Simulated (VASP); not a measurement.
# Cs2ScTlBr6 (I4/m) in VASP: notebook

The runs below take Cs2ScTlBr6 through single point, with PBEsol.

All numbers are computed with VASP 6.6.1; they aren't measurements. Logs are shortened: lines on timing, memory, paths and dates and some standing lists are left out, and cuts for length are marked.

### 1 The cell of the first run

Symmetry: I4/m, No. 87, tetragonal system. The conventional cell has a = 8.098 Å, b = 8.098 Å, c = 11.452 Å, α = 90.00°, β = 90.00°, γ = 90.00°. Cs (site symmetry -4) has 12 Br at 3.82 to 4.31 Å and 4 Tl at 4.96 Å and 4 Sc at 4.96 Å within 5.0 Å. Within 3.5 Å of Sc (site symmetry 4/m) lie 6 Br at 2.62 to 2.65 Å. Within 4.1 Å of Tl (site symmetry 4/m) lie 6 Br at 3.10 to 3.12 Å. Within 3.5 Å of Br (site symmetry m) lie 1 Sc at 2.65 Å and 1 Tl at 3.12 Å. Within 3.5 Å of Br (site symmetry 4) lie 1 Sc at 2.62 Å and 1 Tl at 3.10 Å.

### 2 Single point, PBEsol (atoms displaced along a vibrational mode)

INCAR reads:

```
PREC = Accurate ; ENCUT = 520
EDIFF = 1E-7 ; ISMEAR = 0
SIGMA = 0.05 ; LREAL = F
LASPH = T ; NELM = 80
ALGO = Normal ; ISIF = 2
LWAVE = F ; LCHARG = F
GGA = PS ; NBANDS = 53
```

KPOINTS reads:

```
Automatic mesh
0
Gamma
  4 4 4
```

POSCAR reads:

```
Cs2ScTlBr6
1.0
    0.0000000000      5.7262418863      5.7262418863
    5.7262418863      0.0000000000      5.7262418863
    5.7262418863      5.7262418863      0.0000000000
Cs Sc Tl Br
2 1 1 6
Direct
    0.7500000000      0.7500000000      0.7500000000
    0.2500000000      0.2500000000      0.2500000000
    0.0000000000      0.0000000000      0.0000000000
    0.5000000000      0.5000000000      0.5000000000
    0.8014937710      0.1985062290      0.2596283414
    0.2290672852      0.2290672852      0.7709327148
    0.1985062290      0.8014937710      0.7403716586
    0.2596283414      0.7403716586      0.1985062290
    0.7403716586      0.2596283414      0.8014937710
    0.7709327148      0.7709327148      0.2290672852
```

Potentials or basis: VASP PAW PBE potentials, release 64 (Cs_sv, Sc_sv, Tl_d, Br).

Launch:

```
$ cat potpaw_PBE.64/Cs_sv/POTCAR potpaw_PBE.64/Sc_sv/POTCAR potpaw_PBE.64/Tl_d/POTCAR potpaw_PBE.64/Br/POTCAR > POTCAR
$ mpirun -np 1 vasp_std > vasp.out
```

OUTCAR:

```text
PREC = Accurate
   ENCUT = 520
   EDIFF = 1E-7
   ISMEAR = 0
   LREAL = F
   LASPH = T
   NELM = 80
   ISIF = 2
   GGA = PS

 ion  position               nearest neighbor table
   1  0.750  0.750  0.750-
   2  0.250  0.250  0.250-
   3  0.000  0.000  0.000-   6 2.62  10 2.62   7 2.65   8 2.65   9 2.65   5 2.65
   4  0.500  0.500  0.500-   6 3.10  10 3.10   7 3.12   8 3.12   9 3.12   5 3.12
   5  0.801  0.199  0.260-   3 2.65   4 3.12
   6  0.229  0.229  0.771-   3 2.62   4 3.10
   7  0.199  0.801  0.740-   3 2.65   4 3.12
   8  0.260  0.740  0.199-   3 2.65   4 3.12
   9  0.740  0.260  0.801-   3 2.65   4 3.12
  10  0.771  0.771  0.229-   3 2.62   4 3.10

  LATTYP: Found a face centered cubic cell.
 ALAT       =    11.4524837726

  Lattice vectors:

 A1 = (   0.0000000000,   5.7262418863,   5.7262418863)
 A2 = (   5.7262418863,   0.0000000000,   5.7262418863)
 A3 = (   5.7262418863,   5.7262418863,   0.0000000000)

Analysis of symmetry for initial positions (statically):
=====================================================================
 Subroutine PRICEL returns:
 Original cell was already a primitive cell.

 Routine SETGRP: Setting up the symmetry group for a
 face centered cubic supercell.

 Subroutine GETGRP returns: Found  8 space group operations
 (whereof  8 operations were pure point group operations)
 out of a pool of 48 trial point group operations.

The static configuration has the point symmetry C_4h.

Analysis of symmetry for dynamics (positions and initial velocities):
=====================================================================
 Subroutine PRICEL returns:
 Original cell was already a primitive cell.

 Routine SETGRP: Setting up the symmetry group for a
 face centered cubic supercell.

 Subroutine GETGRP returns: Found  8 space group operations
 (whereof  8 operations were pure point group operations)
 out of a pool of 48 trial point group operations.

The dynamic configuration has the point symmetry C_4h.

 Subroutine INISYM returns: Found  8 space group operations
 (whereof  8 operations are pure point group operations),
 and found     1 'primitive' translations

----------------------------------------------------------------------------------------

                                     Primitive cell

  volume of cell :     375.5252

  direct lattice vectors                    reciprocal lattice vectors
     0.000000000  5.726241886  5.726241886    -0.087317303  0.087317303  0.087317303
     5.726241886  0.000000000  5.726241886     0.087317303 -0.087317303  0.087317303
     5.726241886  5.726241886  0.000000000     0.087317303  0.087317303 -0.087317303

  length of vectors
     8.098128937  8.098128937  8.098128937     0.151238006  0.151238006  0.151238006

  position of ions in fractional coordinates (direct lattice)
     0.750000000  0.750000000  0.750000000
     0.250000000  0.250000000  0.250000000
     0.000000000  0.000000000  0.000000000
     0.500000000  0.500000000  0.500000000
     0.801493771  0.198506229  0.259628341
     0.229067285  0.229067285  0.770932715
     0.198506229  0.801493771  0.740371659
     0.259628341  0.740371659  0.198506229
     0.740371659  0.259628341  0.801493771
     0.770932715  0.770932715  0.229067285

  ion indices of the primitive-cell ions
   primitive index   ion index
                 1           1
                 2           2
                 3           3
                 4           4
                 5           5
                 6           6
                 7           7
                 8           8
                 9           9
                10          10

----------------------------------------------------------------------------------------

 KPOINTS: Automatic mesh

Automatic generation of k-mesh.
 Grid dimensions read from file:
 generate k-points for:    4    4    4

 Generating k-lattice:

  Cartesian coordinates                     Fractional coordinates (reciprocal lattice)
    -0.021829326  0.021829326  0.021829326     0.250000000  0.000000000  0.000000000
     0.021829326 -0.021829326  0.021829326     0.000000000  0.250000000  0.000000000
     0.021829326  0.021829326 -0.021829326     0.000000000  0.000000000  0.250000000

  Length of vectors
     0.037809501  0.037809501  0.037809501

  Shift w.r.t. Gamma in fractional coordinates (k-lattice)
     0.000000000  0.000000000  0.000000000

 Subroutine IBZKPT returns following result:
 ===========================================

 Found     14 irreducible k-points:

 Following reciprocal coordinates:
            Coordinates               Weight
  0.000000  0.000000  0.000000      1.000000
  0.250000  0.000000  0.000000      8.000000
  0.500000  0.000000  0.000000      4.000000
  0.250000  0.250000  0.000000      2.000000
  0.000000  0.250000  0.250000      4.000000
  0.500000  0.250000  0.000000      8.000000
  0.000000  0.500000  0.250000      8.000000
  0.000000  0.250000  0.500000      8.000000
 -0.250000  0.250000  0.000000      4.000000
  0.000000 -0.250000  0.250000      8.000000
  0.500000  0.500000  0.000000      1.000000
  0.000000  0.500000  0.500000      2.000000
 -0.250000  0.500000  0.250000      4.000000
  0.250000 -0.250000  0.500000      2.000000
   k-points           NKPTS =     14   k-points in BZ     NKDIM =     14   number of bands    NBANDS=     53
   number of dos      NEDOS =    301   number of ions     NIONS =     10
   total plane-waves  NPLWV = 216000
   dimension x,y,z NGX =    60 NGY =   60 NGZ =   60
   dimension x,y,z NGXF=   120 NGYF=  120 NGZF=  120
   ions per type =               2   1   1   6
   NGX,Y,Z   is equivalent  to a cutoff of  12.32, 12.32, 12.32 a.u.
   NGXF,Y,Z  is equivalent  to a cutoff of  24.63, 24.63, 24.63 a.u.
 SYSTEM =  unknown system
   PREC   = accura    normal or accurate (medium, high low for compatibility)
   ISTART =      0    job   : 0-new  1-cont  2-samecut
   ICHARG =      2    charge: 1-file 2-atom 10-const
   ISPIN  =      1    spin polarized calculation?
   LNONCOLLINEAR =      F non collinear calculations
   LSORBIT =      F    spin-orbit coupling
   LASPH  =      T    aspherical Exc in radial PAW
   ENCUT  =  520.0 eV  38.22 Ry    6.18 a.u.  15.06 15.06 15.06*2*pi/ulx,y,z
   NELM   =     80;   NELMIN=  2; NELMDL= -5     # of ELM steps
   EDIFF  = 0.1E-06   stopping-criterion for ELM
   LREAL  =      F    real-space projection
   EDIFFG = 0.1E-05   stopping-criterion for IOM
   NSW    =      0    number of steps for IOM
   IBRION =     -1    ionic relax: 0-MD 1-quasi-New 2-CG
   NFREE  =      0    steps in history (QN), initial steepest desc. (CG)
   ISIF   =      2    stress and relaxation
   ISYM   =      2    0-nonsym 1-usesym 2-fastsym
   POTIM  = 0.5000    time-step for ionic-motion
   TEBEG  =    0.0;   TEEND  =   0.0 temperature during run
   PSTRESS=    0.0 pullay stress
   NELECT =      84.0000    total number of electrons
   NUPDOWN=      -1.0000    fix difference up-down
   EMIN   =  10.00;   EMAX   =-10.00  energy-range for DOS
   EFERMI =   0.00;   METHOD = LEGACY
   ISMEAR =     0;   SIGMA  =   0.05  broadening in eV -4-tet -1-fermi 0-gaus
   EFERMI_NEDOS =   21; number of points for ismear=-14 and -15
   IALGO  =     38    algorithm
   IMIX   =      4    mixing-type and parameters
     AMIX     =   0.40;   BMIX     =  1.00
     AMIX_MAG =   1.60;   BMIX_MAG =  1.00
  volume/ion in A,a.u.               =      37.55       253.42
  Fermi-wavevector in a.u.,A,eV,Ry     =   0.993775  1.877963 13.436971  0.987590
  Thomas-Fermi vector in A             =   2.125681
   LORBIT       =      0    0 simple, 1 ext, 2 COOP (PROOUT), +10 PAW based schemes
   GGA     = PS    functional components
   LHFCALC =     F    Hartree Fock is set to
   AEXX    =    0.0000 exact exchange contribution
   IVDW    =     0    specifies the selected vdW correction
   LEPSILON=     F    determine dielectric tensor
   LRPA    =     F    only Hartree local field effects (RPA)
 non-spin polarized calculation
 Gauss-broadening in eV      SIGMA  =   0.05
  energy-cutoff  :      520.00
  volume of cell :      375.53
 maximum number of plane-waves:     10140
   NGX = 31   NGY = 31   NGZ = 31

 number of electron      83.9999992 magnetization

 Free energy of the ion-electron system (eV)
  ---------------------------------------------------
  ext. energy  EPLUGINS =         0.00000000
  ---------------------------------------------------
  free energy    TOTEN  =       -38.20925517 eV

  energy without entropy =      -38.20925517  energy(sigma->0) =      -38.20925517

 E-fermi :   0.2891     XC(G=0):  -7.9944

 val. band max:        0.0628821003   @ k =   0.5000   0.0000   0.0000
 cond. band min:       2.8652142390   @ k =   0.5000   0.0000   0.0000
 fundamental gap:      2.8023321387
 Fermi energy:         0.2890837232

 k-point     1 :       0.0000    0.0000    0.0000
  band No.  band energies     occupation
      1     -48.8236      2.00000
      2     -27.5305      2.00000
      3     -27.5271      2.00000
      4     -27.5271      2.00000
      5     -20.1731      2.00000
      6     -20.1683      2.00000
[... 45 lines left out ...]
     52       5.1575      0.00000
     53       5.3277      0.00000

 k-point     2 :       0.2500    0.0000    0.0000
  band No.  band energies     occupation
      1     -48.8236      2.00000
      2     -27.5305      2.00000
      3     -27.5271      2.00000
      4     -27.5271      2.00000
      5     -20.1723      2.00000
      6     -20.1689      2.00000
[... 45 lines left out ...]
     52       5.4882      0.00000
     53       5.6791      0.00000

 k-point     3 :       0.5000    0.0000    0.0000
  band No.  band energies     occupation
      1     -48.8236      2.00000
      2     -27.5305      2.00000
      3     -27.5271      2.00000
      4     -27.5271      2.00000
      5     -20.1705      2.00000
      6     -20.1705      2.00000
[... 45 lines left out ...]
     52       6.0335      0.00000
     53       6.2366      0.00000
[... 505 lines left out ...]
 k-point    13 :      -0.2500    0.5000    0.2500
  band No.  band energies     occupation
      1     -48.8236      2.00000
      2     -27.5305      2.00000
      3     -27.5271      2.00000
      4     -27.5271      2.00000
      5     -20.1706      2.00000
      6     -20.1703      2.00000
[... 45 lines left out ...]
     52       6.2996      0.00000
     53       6.3701      0.00000

 k-point    14 :       0.2500   -0.2500    0.5000
  band No.  band energies     occupation
      1     -48.8236      2.00000
      2     -27.5305      2.00000
      3     -27.5271      2.00000
      4     -27.5271      2.00000
      5     -20.1705      2.00000
      6     -20.1705      2.00000
[... 45 lines left out ...]
     52       6.3555      0.00000
     53       6.3559      0.00000

------------------------ aborting loop because EDIFF is reached ----------------------------------------

  FORCE on cell =-STRESS in cart. coord.  units (eV):
  Direction    XX          YY          ZZ          XY          YZ          ZX
  --------------------------------------------------------------------------------------
  -------------------------------------------------------------------------------------
  Total       -0.6414044     -0.6414044      0.2136714     -0.0000001      0.0000000     -0.0000000
  in kB       -2.7365505     -2.7365505      0.9116286     -0.0000003      0.0000000     -0.0000000
  external PRESSURE =      -1.5204908 kB  Pullay stress =       0.0000000 kB

 VOLUME and BASIS-vectors are now :
 -----------------------------------------------------------------------------
  energy-cutoff  :      520.00
  volume of cell :      375.53
      direct lattice vectors                 reciprocal lattice vectors
     0.000000000  5.726241886  5.726241886    -0.087317303  0.087317303  0.087317303
     5.726241886  0.000000000  5.726241886     0.087317303 -0.087317303  0.087317303
     5.726241886  5.726241886  0.000000000     0.087317303  0.087317303 -0.087317303

 POSITION                                       TOTAL-FORCE (eV/Angst)
 -----------------------------------------------------------------------------------
      8.58936      8.58936      8.58936        -0.000000     -0.000000     -0.000000
      2.86312      2.86312      2.86312         0.000000     -0.000000      0.000000
      0.00000      0.00000      0.00000         0.000000     -0.000000      0.000000
      5.72624      5.72624      5.72624         0.000000     -0.000000      0.000000
      2.62339      6.07624      5.72624        -0.097771      0.036500      0.000000
      5.72624      5.72624      2.62339         0.000000     -0.000000     -0.031873
      8.82909      5.37624      5.72624         0.097771     -0.036500      0.000000
      5.37624      2.62339      5.72624        -0.036500     -0.097771      0.000000
      6.07624      8.82909      5.72624         0.036500      0.097771      0.000000
      5.72624      5.72624      8.82909         0.000000     -0.000000      0.031873
 -----------------------------------------------------------------------------------
    total drift:                               -0.000000     -0.000000      0.000000

  FREE ENERGIE OF THE ION-ELECTRON SYSTEM (eV)
  ---------------------------------------------------
  free  energy   TOTEN  =       -38.2092551664 eV

  energy  without entropy=      -38.2092551664  energy(sigma->0) =      -38.20925517
```

Run time: 7.8 min. Hardware: 1 thread of Intel Xeon 8481C, shared host; peak memory 0.68 GiB.

What came out:

```yaml
Free_energy: -38.2093 eV
Pressure: -0.2 GPa
Largest_force: 0.104 eV/Å
Band_gap_on_the_k_mesh: 2.80 eV
```

Forces on the atoms (eV/Å):
```
Cs   0.000  0.000  0.000
Cs   0.000  0.000  0.000
Sc   0.000  0.000  0.000
Tl   0.000  0.000  0.000
Br  -0.098  0.036  0.000
Br   0.000  0.000 -0.032
Br   0.098 -0.036  0.000
Br  -0.036 -0.098  0.000
Br   0.036  0.098  0.000
Br   0.000  0.000  0.032
```

Stress tensor (GPa, compression positive):
```
-0.27  0.00  0.00
 0.00 -0.27  0.00
 0.00  0.00  0.09
```

Caveat: the cell differs from its parent crystal (atoms displaced along a vibrational mode); the PAW data sets were made with another functional, which shifts forces and pressure a little; spin-orbit coupling is left out, which moves the levels of the heavy elements.

### 3 Single point, PBEsol (atoms displaced along a vibrational mode)

INCAR reads:

```
PREC = Accurate ; ENCUT = 520
EDIFF = 1E-6 ; ISMEAR = 0
SIGMA = 0.05 ; LREAL = False
LASPH = True ; NELM = 80
ALGO = Normal ; ISIF = 2
LWAVE = False ; LCHARG = False
GGA = PS ; NBANDS = 53
```

KPOINTS reads:

```
regular mesh
0
Gamma
  4 4 4
```

POSCAR reads:

```
Cs2ScTlBr6
1.0
    0.0000000000      5.7262418863      5.7262418863
    5.7262418863      0.0000000000      5.7262418863
    5.7262418863      5.7262418863      0.0000000000
Cs Sc Tl Br
2 1 1 6
Direct
    0.7500000000      0.7500000000      0.7500000000
    0.2500000000      0.2500000000      0.2500000000
    0.0000000000      0.0000000000      0.0000000000
    0.5000000000      0.5000000000      0.5000000000
    0.7927620406      0.2072379594      0.2508966110
    0.2290672852      0.2290672852      0.7709327148
    0.2072379594      0.7927620406      0.7491033890
    0.2508966110      0.7491033890      0.2072379594
    0.7491033890      0.2508966110      0.7927620406
    0.7709327148      0.7709327148      0.2290672852
```

Potentials or basis: VASP PAW PBE potentials, release 64 (Cs_sv, Sc_sv, Tl_d, Br).

Launch:

```
$ cat potpaw_PBE.64/Cs_sv/POTCAR potpaw_PBE.64/Sc_sv/POTCAR potpaw_PBE.64/Tl_d/POTCAR potpaw_PBE.64/Br/POTCAR > POTCAR
$ mpirun -np 1 vasp_std > vasp.out
```

It took 6.9 min on 1 thread of Intel Xeon 8481C, shared host; peak memory 0.67 GiB.

Results (log left out):

```yaml
Free_energy: -38.1934 eV
Pressure: -0.1 GPa
Largest_force: 0.059 eV/Å
Band_gap_on_the_k_mesh: 2.81 eV
```

Forces on the atoms (eV/Å):
```
Cs   0.000  0.000  0.000
Cs   0.000  0.000  0.000
Sc   0.000  0.000  0.000
Tl   0.000  0.000  0.000
Br  -0.043  0.040  0.000
Br   0.000  0.000 -0.008
Br   0.043 -0.040  0.000
Br  -0.040 -0.043  0.000
Br   0.040  0.043  0.000
Br   0.000  0.000  0.008
```

Stress tensor (GPa, compression positive):
```
-0.13  0.00  0.00
 0.00 -0.13  0.00
 0.00  0.00  0.06
```

Levels at points of the mesh, in eV from the valence-band top:
```csv
k point,band 38,band 39,band 40,band 41,band 42,band 43,band 44,band 45,band 46,band 47
"(0.00, 0.00, 0.00)",-0.87,-0.87,-0.53,-0.53,-0.48,2.89,2.89,2.90,4.13,4.32
"(0.50, 0.00, 0.00)",-0.84,-0.83,-0.75,-0.70,0.00,2.81,2.92,2.99,3.61,3.64
"(0.50, 0.50, 0.00)",-1.02,-0.97,-0.97,-0.82,-0.40,2.86,3.12,3.12,4.51,4.82
"(0.00, 0.50, 0.50)",-1.04,-0.97,-0.93,-0.69,-0.54,2.86,3.12,3.13,4.54,4.78
```

Caveat: the cell differs from its parent crystal (atoms displaced along a vibrational mode); the PAW data sets were made with another functional, which shifts forces and pressure a little; spin-orbit coupling is left out, which moves the levels of the heavy elements. A k mesh can miss the band edges.
